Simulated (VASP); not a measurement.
Here is a VASP 6.6.1 calculation.

INCAR

```
SYSTEM = B4Ir4Pd3
ALGO = Fast
EDIFF = 1E-6
ENCUT = 520
GGA = PE
ISIF = 2
ISMEAR = -1
LASPH = .True.
LCHARG = .True.
LELF = .True.
LREAL = .False.
LVHAR = .True.
LWAVE = .False.
NBANDS = 50
NELM = 80
PREC = Accurate
SIGMA = 0.1
```

File KPOINTS:

```
k-points
0
Gamma
  3 3 3
  0 0 0
```

Contents of POSCAR:

```
B4Ir4Pd3
1.0
    0.0000000000      4.4244870000      3.3399300000
    0.0000000000     -4.4244870000      3.3399300000
    5.1105330000      0.0000000000     -3.3399300000
B Pd Ir
4 3 4
Direct
    0.7109268808      0.3260689300      0.9747100743
    0.3458473539      0.7257167037      0.0224426689
    0.4404516304      0.5665806031      0.5026207638
    0.0536343640      0.9463505139      0.5031475191
    0.8670438554      0.5276300431      0.7259107807
    0.8144349145      0.1369866589      0.2713767820
    0.9661594499      0.0800610164      0.8544269257
    0.6427723428      0.6189736516      0.2703755166
    0.3554494141      0.3799620864      0.7304308572
    0.1359538545      0.6338603915      0.2399387696
    0.3923842317      0.9039034203      0.7707871175
```

Potentials or basis: VASP PAW PBE potentials, release 64 (B, Pd, Ir).

Launch:

```sh
$ cat potpaw_PBE.64/B/POTCAR potpaw_PBE.64/Pd/POTCAR potpaw_PBE.64/Ir/POTCAR > POTCAR
$ mpirun -np 1 vasp_std > vasp.out
```

Question: Predict the band gap on the k mesh.

Answer: None (metal or under the smearing width).

Question: Predict the largest force.

Answer: 0.734 eV/Å.

Question: Estimate the pressure.

Answer: -6.5 GPa.

Forces on the atoms (eV/Å):
```
B    0.025  0.035 -0.010
B    0.093  0.031 -0.025
B    0.164  0.043  0.100
B   -0.050  0.009  0.111
Pd   0.074  0.065 -0.004
Pd   0.033  0.068  0.045
Pd  -0.617 -0.380 -0.114
Ir   0.082  0.060 -0.003
Ir   0.056  0.032  0.008
Ir   0.057  0.075 -0.047
Ir   0.084 -0.038 -0.060
```

Caveat: the k mesh is coarse (spacing up to 0.44 Å⁻¹), so the values aren't converged. The run has no spin-orbit coupling, so splittings on Ir are missing.

Cost: the PBE single point behind this (11 atoms in its input) took 3 min (wall time) on one MPI rank of Intel Xeon Platinum 8488C (Sapphire Rapids). The host was shared with other jobs.
